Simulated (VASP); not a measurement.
**Ti3AlC2: cell size against the level of theory**

Which functional gives the lattice of Ti3AlC2 as experiment finds it, and is a dearer one worth its cost? The levels: LDA, PBEsol, r2SCAN, r2SCAN + rVV10, optB86b-vdW, BLYP + D3(BJ) and rev-vdW-DF2. The start is a computed cell from the Materials Project.

Program: VASP 6.6.1. Level of theory: LDA; plane waves and PAW (Ti_sv, Al, C), in the first sound run; inputs show where later runs differ. Results are calculated unless marked as measured.

Experimental background.

“Li-ion storage properties of two-dimensional titanium-carbide synthesized via fast one-pot method in air atmosphere” (2021, pmc:8385058) reports for Ti3AlC2, MAX phase (312), by powder XRD, Rietveld refinement (molten salt shielded synthesis at 1300 C, traces of TiC): lattice constant c (c, hexagonal cell) 1.856 nm [traces of TiC in the sample].

This is a report of a sequence of runs, with most program output left out.

## 1. Set-up

Before any relaxation, the start is as follows. The structure is hexagonal, space group P6_3/mmc (No. 194). The conventional cell has a = 3.072 Å, b = 3.072 Å, c = 18.624 Å, α = 90.00°, β = 90.00°, γ = 120.00°. Nearest to Ti lie 3 C at 2.08 Å and 3 Al at 2.89 Å. Ti has 6 C at 2.20 Å nearest. Nearest to Al lie 6 Ti at 2.89 Å and 6 Al at 3.07 Å. Nearest to C lie 6 Ti at 2.08 to 2.20 Å. Farther neighbours are not listed.

As a file:

```xyz
12
Lattice="3.0716 0.0000 0.0000 -1.5358 2.6601 0.0000 0.0000 0.0000 18.6240" Properties=species:S:1:pos:R:3 pbc="T T T"
Ti    1.5358    0.8867    6.9394
Ti    0.0000    1.7734   16.2514
Ti    0.0000    1.7734   11.6846
Ti    1.5358    0.8867    2.3726
Ti    0.0000    0.0000    9.3120
Ti    0.0000    0.0000    0.0000
Al    0.0000    0.0000   13.9680
Al    0.0000    0.0000    4.6560
C     0.0000    1.7734    8.0183
C     1.5358    0.8867   17.3303
C     0.0000    1.7734    1.2936
C     1.5358    0.8867   10.6056
```

## 2. Relaxation with LDA

Properties are meant for the cell that this level of theory prefers, so cell and atoms are relaxed first (ISIF = 3) until forces and stress are small; EDIFFG sets the threshold. LDA, the lowest rung, knows the local density alone.

Contents of INCAR:

```
SYSTEM = Ti3AlC2
PREC = Accurate
ENCUT = 560
EDIFF = 1E-06
NELM = 100
ISMEAR = -1
SIGMA = 0.05
LREAL = .FALSE.
ALGO = Normal
GGA = CA
NBANDS = 59
LASPH = .TRUE.
LORBIT = 11
LWAVE = .FALSE.
LCHARG = .FALSE.
KPAR = 8
IBRION = 2
NSW = 60
ISIF = 3
EDIFFG = -0.01
```

Contents of POSCAR:

```
Ti3AlC2
1.0
    3.0715882124      0.0000000000      0.0000000000
   -1.5357941062      2.6600734219      0.0000000000
    0.0000000000      0.0000000000     18.6239832300
Ti Al C
6 2 4
Direct
    0.6666666700      0.3333333300      0.3726033900
    0.3333333300      0.6666666700      0.8726033900
    0.3333333300      0.6666666700      0.6273966100
    0.6666666700      0.3333333300      0.1273966100
    0.0000000000      0.0000000000      0.5000000000
    0.0000000000      0.0000000000      0.0000000000
    0.0000000000      0.0000000000      0.7500000000
    0.0000000000      0.0000000000      0.2500000000
    0.3333333300      0.6666666700      0.4305387800
    0.6666666700      0.3333333300      0.9305387800
    0.3333333300      0.6666666700      0.0694612200
    0.6666666700      0.3333333300      0.5694612200
```

Contents of KPOINTS:

```
Automatic mesh
0
Gamma
8 8 2
0 0 0
```

Potentials, in the order of the species: Ti_sv, Al and C (PBE family, release 64).

Launch:

```bash
mpirun -np 8 vasp_std
```

The job ended after 7.6 min (8 MPI ranks of AMD EPYC 7R43, shared host; peak memory 2.7 GiB; 60 min of CPU time).

The PAW data sets were made with PBE, though LDA sets exist; this is a small mismatch. The run keeps the 24 symmetry operations of its start, so it cannot find a distortion of lower symmetry.

Step by step:

| step | energy less that of the first step (eV) | largest force (eV/Å) | pressure (GPa) | volume (Å³) |
| --- | --- | --- | --- | --- |
| 1 | 0.0000 | 0.4282 | -7.93 | 152.17 |
| 2 | 0.1436 | 0.9998 | 12.44 | 138.76 |
| 3 | -0.1592 | 0.1219 | -0.27 | 146.34 |
| 4 | -0.1592 | 0.1334 | -0.10 | 146.23 |
| 5 | -0.1619 | 0.0215 | 0.03 | 145.92 |
| 6 | -0.1619 | 0.0196 | 0.04 | 145.93 |
| 7 | -0.1619 | 0.0216 | 0.04 | 145.93 |
| 8 | -0.1620 | 0.0126 | -0.05 | 145.99 |
| 9 | -0.1620 | 0.0105 | -0.13 | 146.02 |
| 10 | -0.1620 | 0.0029 | -0.11 | 145.96 |

| conventional cell, symmetrised | before | after | change |
| --- | --- | --- | --- |
| a (Å) | 3.072 | 3.031 | -1.3 % |
| b (Å) | 3.072 | 3.031 | -1.3 % |
| c (Å) | 18.624 | 18.340 | -1.5 % |
| volume (Å³/atom) | 12.68 | 12.16 | -4.1 % |

The relaxed structure:

```cif
data_structure
_symmetry_space_group_name_H-M 'P 1'
_symmetry_Int_Tables_number 1
_cell_length_a 3.0315
_cell_length_b 3.0315
_cell_length_c 18.3400
_cell_angle_alpha 90.000
_cell_angle_beta 90.000
_cell_angle_gamma 120.000
_cell_volume 145.96
loop_
_atom_site_label
_atom_site_type_symbol
_atom_site_fract_x
_atom_site_fract_y
_atom_site_fract_z
_atom_site_occupancy
Ti1 Ti 0.66667 0.33333 0.37267 1
Ti2 Ti 0.33333 0.66667 0.87267 1
Ti3 Ti 0.33333 0.66667 0.62733 1
Ti4 Ti 0.66667 0.33333 0.12733 1
Ti5 Ti 0.00000 0.00000 0.50000 1
Ti6 Ti 0.00000 0.00000 0.00000 1
Al7 Al 0.00000 0.00000 0.75000 1
Al8 Al 0.00000 0.00000 0.25000 1
C9 C 0.33333 0.66667 0.43066 1
C10 C 0.66667 0.33333 0.93066 1
C11 C 0.33333 0.66667 0.06934 1
C12 C 0.66667 0.33333 0.56934 1
```

Numbers from this step:

```
electrons                       : 94
bands                           : 59
irreducible k-points            : 20
symmetry operations             : 24
free energy (TOTEN)             : -110.5650 eV
energy at zero smearing         : -110.5502 eV
Fermi energy                    : 8.502 eV
pressure                        : -0.1062 GPa
metallic                        : yes
SCF cycles over all ionic steps : 87
```

It ends with a largest force of 0.003 eV/Å and a pressure of -0.11 GPa. The conventional cell has a = 3.031 and c = 18.340 Å.

## 3. Relaxation with PBEsol

This step: PBEsol; plane waves and PAW (Ti_sv, Al, C) (VASP 6.6.1).

PBEsol restores the gradient expansion of exchange and is tuned for the cells of solids.

Edit INCAR of step 2 so:

```diff
@@ -9,3 +9,3 @@
 ALGO = Normal
-GGA = CA
+GGA = PS
 NBANDS = 59
```

POSCAR is that of step 2.

KPOINTS is that of step 2.

Launch:

```bash
mpirun -np 8 vasp_std
```

Wall time 5.7 min (8 MPI ranks); peak memory 3.2 GiB.

The PAW data sets were made with PBE, which is usual practice but a small mismatch for other functionals.

Relaxation path:

| step | energy less that of the first step (eV) | largest force (eV/Å) | pressure (GPa) | volume (Å³) |
| --- | --- | --- | --- | --- |
| 1 | 0.0000 | 0.2519 | -4.01 | 152.17 |
| 2 | 0.0313 | 0.4485 | 5.65 | 145.29 |
| 3 | -0.0414 | 0.0766 | -0.07 | 149.16 |
| 4 | -0.0414 | 0.0784 | 0.00 | 149.10 |
| 5 | -0.0420 | 0.0044 | 0.06 | 148.98 |

| conventional cell, symmetrised | before | after | change |
| --- | --- | --- | --- |
| a (Å) | 3.072 | 3.051 | -0.7 % |
| b (Å) | 3.072 | 3.051 | -0.7 % |
| c (Å) | 18.624 | 18.482 | -0.8 % |
| volume (Å³/atom) | 12.68 | 12.42 | -2.1 % |

The relaxed structure:

```xyz
12
Lattice="3.0509 0.0000 0.0000 -1.5255 2.6422 0.0000 0.0000 0.0000 18.4816" Properties=species:S:1:pos:R:3 pbc="T T T"
Ti    1.5255    0.8807    6.8899
Ti    0.0000    1.7614   16.1307
Ti    0.0000    1.7614   11.5917
Ti    1.5255    0.8807    2.3509
Ti    0.0000    0.0000    9.2408
Ti    0.0000    0.0000    0.0000
Al    0.0000    0.0000   13.8612
Al    0.0000    0.0000    4.6204
C     0.0000    1.7614    7.9603
C     1.5255    0.8807   17.2011
C     0.0000    1.7614    1.2805
C     1.5255    0.8807   10.5213
```

This step gave:

```
free energy (TOTEN)             : -106.7959 eV
energy at zero smearing         : -106.7812 eV
Fermi energy                    : 8.480 eV
pressure                        : 0.06261 GPa
SCF cycles over all ionic steps : 63
```

It ends at 12.42 Å³/atom, -2.1 % from the start, with 0.06 GPa left. The conventional cell has a = 3.051 and c = 18.482 Å.

## 4. Relaxation with r2SCAN

This step: r2SCAN; plane waves and PAW (Ti_sv, Al, C) (VASP 6.6.1).

r2SCAN adds the kinetic-energy density, costs more than a GGA and is run with LASPH.

Edit INCAR of step 3 so:

```diff
@@ -9,5 +9,5 @@
 ALGO = Normal
-GGA = PS
+METAGGA = R2SCAN
+LASPH = .TRUE.
 NBANDS = 59
-LASPH = .TRUE.
 LORBIT = 11
```

POSCAR is that of step 3.

KPOINTS is that of step 3.

Launch:

```bash
mpirun -np 8 vasp_std
```

It took 14 min on 8 MPI ranks; peak memory 3.2 GiB.

Little changed from the start: no atom moved by 0.005 Å and no cell edge by 0.1 %.

It ends at 12.68 Å³/atom, under 0.05 % from the start, with 0.03 GPa left. The conventional cell has a = 3.072 and c = 18.614 Å.

## 5. Relaxation with r2SCAN + rVV10

This step: r2SCAN with rVV10; plane waves and PAW (Ti_sv, Al, C) (VASP 6.6.1).

LUSE_VDW switches on a nonlocal correlation term for dispersion.

Edit INCAR of step 4 so:

```diff
@@ -10,2 +10,6 @@
 METAGGA = R2SCAN
+LUSE_VDW = .TRUE.
+IVDW_NL = 2
+BPARAM = 11.95
+CPARAM = 0.0093
 LASPH = .TRUE.
```

POSCAR is that of step 4.

KPOINTS is that of step 4.

Launch:

```bash
mpirun -np 8 vasp_std
```

It took 27 min on 8 MPI ranks; peak memory 5.5 GiB.

Step by step:

| step | energy less that of the first step (eV) | largest force (eV/Å) | pressure (GPa) | volume (Å³) |
| --- | --- | --- | --- | --- |
| 1 | 0.0000 | 0.0474 | -0.75 | 152.17 |
| 2 | -0.0005 | 0.0838 | 0.81 | 150.87 |
| 3 | -0.0018 | 0.0673 | 0.14 | 151.47 |
| 4 | -0.0018 | 0.0659 | 0.05 | 151.51 |
| 5 | -0.0018 | 0.0660 | 0.05 | 151.50 |
| 6 | -0.0018 | 0.0666 | 0.05 | 151.48 |
| 7 | -0.0023 | 0.0264 | -0.02 | 151.44 |
| 8 | -0.0023 | 0.0304 | -0.03 | 151.44 |
| 9 | -0.0024 | 0.0161 | 0.02 | 151.38 |
| 10 | -0.0024 | 0.0064 | 0.05 | 151.33 |

| conventional cell, symmetrised | before | after | change |
| --- | --- | --- | --- |
| a (Å) | 3.072 | 3.067 | -0.2 % |
| b (Å) | 3.072 | 3.067 | -0.2 % |
| c (Å) | 18.624 | 18.579 | -0.2 % |
| volume (Å³/atom) | 12.68 | 12.61 | -0.5 % |

Final coordinates:

```xyz
12
Lattice="3.0668 0.0000 0.0000 -1.5334 2.6560 0.0000 0.0000 0.0000 18.5790" Properties=species:S:1:pos:R:3 pbc="T T T"
Ti    1.5334    0.8853    6.9162
Ti    0.0000    1.7706   16.2057
Ti    0.0000    1.7706   11.6628
Ti    1.5334    0.8853    2.3733
Ti    0.0000    0.0000    9.2895
Ti    0.0000    0.0000    0.0000
Al    0.0000    0.0000   13.9342
Al    0.0000    0.0000    4.6447
C     0.0000    1.7706    7.9981
C     1.5334    0.8853   17.2876
C     0.0000    1.7706    1.2914
C     1.5334    0.8853   10.5809
```

It ends at 12.61 Å³/atom, -0.5 % from the start, with 0.05 GPa left. The conventional cell has a = 3.067 and c = 18.579 Å. Against plain r2SCAN, the dispersion term moves a by -0.2 % and c by -0.2 %.

## 6. Relaxation with optB86b-vdW

This step: optB86b-vdW; plane waves and PAW (Ti_sv, Al, C) (VASP 6.6.1).

optB86b-vdW pairs nonlocal correlation with a less repulsive exchange of B86b form.

Edit INCAR of step 5 so:

```diff
@@ -9,7 +9,7 @@
 ALGO = Normal
-METAGGA = R2SCAN
+GGA = MK
+AGGAC = 0
 LUSE_VDW = .TRUE.
-IVDW_NL = 2
-BPARAM = 11.95
-CPARAM = 0.0093
+PARAM1 = 0.1234
+PARAM2 = 1
 LASPH = .TRUE.
```

POSCAR is that of step 5.

KPOINTS is that of step 5.

Launch:

```bash
mpirun -np 8 vasp_std
```

Run time: 11 min. Hardware: 8 MPI ranks; peak memory 6.4 GiB; 88 min of CPU time.

It ends at 12.61 Å³/atom, -0.6 % from the start, with -0.01 GPa left. The conventional cell has a = 3.068 and c = 18.553 Å.

## 7. Relaxation with BLYP + D3(BJ)

This step: BLYP with D3(BJ); plane waves and PAW (Ti_sv, Al, C) (VASP 6.6.1).

BLYP comes from molecular chemistry and underbinds dense solids. A dispersion term adds the long-range attraction that semilocal functionals lack. D3 with Becke-Johnson damping keeps a finite attraction at short range.

Edit INCAR of step 6 so:

```diff
@@ -9,9 +9,14 @@
 ALGO = Normal
-GGA = MK
-AGGAC = 0
-LUSE_VDW = .TRUE.
-PARAM1 = 0.1234
-PARAM2 = 1
+GGA = B5
+ALDAX = 1
+AGGAX = 1
+AGGAC = 1
+ALDAC = 0
+IVDW = 12
+VDW_S6 = 1
+VDW_S8 = 2.6996
+VDW_A1 = 0.4298
+VDW_A2 = 4.2359
+NBANDS = 59
 LASPH = .TRUE.
-NBANDS = 59
 LORBIT = 11
```

POSCAR is that of step 6.

KPOINTS is that of step 6.

Launch:

```bash
mpirun -np 8 vasp_std
```

Wall time 9.5 min (8 MPI ranks); peak memory 3.5 GiB; 76 min of CPU time.

Dispersion corrections of this kind ignore metallic screening and tend to overbind metals.

It ends at 12.15 Å³/atom, -4.2 % from the start, with 0.03 GPa left. The conventional cell has a = 3.039 and c = 18.225 Å.

## 8. Relaxation with rev-vdW-DF2

This step: rev-vdW-DF2; plane waves and PAW (Ti_sv, Al, C) (VASP 6.6.1).

rev-vdW-DF2 revises the exchange of vdW-DF2 for solids.

Contents of INCAR:

```
SYSTEM = Ti3AlC2
PREC = Accurate
ENCUT = 560
EDIFF = 1E-06
NELM = 100
ISMEAR = -1
SIGMA = 0.05
LREAL = .FALSE.
ALGO = Normal
GGA = MK
AGGAC = 0
LUSE_VDW = .TRUE.
PARAM1 = 0.1234
PARAM2 = 0.711357
ZAB_VDW = -1.8867
LASPH = .TRUE.
NBANDS = 59
LORBIT = 11
LWAVE = .FALSE.
LCHARG = .FALSE.
KPAR = 8
IBRION = 2
NSW = 60
ISIF = 3
EDIFFG = -0.01
```

POSCAR is that of step 7.

KPOINTS is that of step 7.

Launch:

```bash
mpirun -np 8 vasp_std
```

Wall time 11 min (8 MPI ranks); peak memory 6.3 GiB.

It ends at 12.61 Å³/atom, -0.6 % from the start, with -0.01 GPa left. The conventional cell has a = 3.069 and c = 18.551 Å.

## 9. The cells as a table

This step: relaxed cells at several levels; plane waves and PAW (VASP 6.6.1).

This step runs nothing: it gathers the runs above.

Lengths are those of the conventional cell; cost is the wall time of each run, as given at its step, times its ranks, without the set-up around it. Results by level, by row:

| level | volume (Å³/atom) | change from the start (%) | a (Å) | c (Å) | cost (core minutes) |
| --- | --- | --- | --- | --- | --- |
| LDA | 12.16 | -4.1 | 3.031 | 18.34 | 60.4 |
| PBEsol | 12.42 | -2.1 | 3.051 | 18.48 | 45.7 |
| r2SCAN | 12.68 | 0 | 3.072 | 18.61 | 112 |
| r2SCAN + rVV10 | 12.61 | -0.5 | 3.067 | 18.58 | 216 |
| optB86b-vdW | 12.61 | -0.6 | 3.068 | 18.55 | 88.1 |
| BLYP + D3(BJ) | 12.15 | -4.2 | 3.039 | 18.23 | 76.1 |
| rev-vdW-DF2 | 12.61 | -0.6 | 3.069 | 18.55 | 88.9 |

## 10. Summary of results

* volume, LDA: 12.16 Å³/atom
* volume, PBEsol: 12.42 Å³/atom
* volume, r2SCAN: 12.68 Å³/atom
* volume, r2SCAN + rVV10: 12.61 Å³/atom
* volume, optB86b-vdW: 12.61 Å³/atom
* volume, BLYP + D3(BJ): 12.15 Å³/atom
* volume, rev-vdW-DF2: 12.61 Å³/atom

For Ti3AlC2 the levels give volumes between 12.15 Å³/atom (BLYP + D3(BJ)) and 12.68 Å³/atom (r2SCAN), a spread of 4.3 %, while the cost of the finished runs spans a factor of 4.7. Only c has a measured value here, so the levels are not ranked on the whole cell. The costs hold the number of ionic steps as well as the price of the functional. Adding rVV10 to r2SCAN changes the volume by -0.5 % (a by -0.2 % and c by -0.2 %). Pairwise corrections of the D and TS kind ignore the screening in a metal, so they may overbind here. Within 0.02 Å all end in space group P6_3/mmc; the runs can't lower the symmetry of the start. Each is a single relaxation on the plane waves of the start cell, so larger changes of volume carry a basis-set error that was not tested here.

Comparison with the measured values:

| quantity | measured | LDA | PBEsol | r2SCAN | r2SCAN + rVV10 | optB86b-vdW | BLYP + D3(BJ) | rev-vdW-DF2 |
| --- | --- | --- | --- | --- | --- | --- | --- | --- |
| lattice constant c (Å) | 18.560 | 18.340 (-1.2 %) | 18.482 (-0.4 %) | 18.614 (+0.3 %) | 18.579 (+0.1 %) | 18.553 (-0.0 %) | 18.225 (-1.8 %) | 18.551 (-0.0 %) |

Measured values from pmc:8385058 (2021).

Verdict: For the lattice constant c, of the levels listed nearest comes optB86b-vdW (-0.0 %, good agreement) and farthest BLYP + D3(BJ) (-1.8 %, fair agreement). The grades are ours: good and fair within 0.8 and 2 % for the lattice constant c. For lattice constants the calculation has a static lattice, without zero-point motion or thermal expansion.

[Lines on the potential files, build, host, timing and source positions are cut from VASP's logs without a mark.]

[Logs are printed without paths, hosts, clocks, repeated set-up lines and the standing remarks that a program may print on its own settings, such as how far it seeks lower states.]

[Hosts, paths, dates, database ids (printed as entryN), source tags and the programs' standing remarks are cut or masked in the printed files.]

[A measured line is paired with the nearest computed mode of its activity, which favours agreement.]

[In band tables of VASP the shares of atoms and orbitals are scaled to a sum of 1 inside the atoms' spheres.]
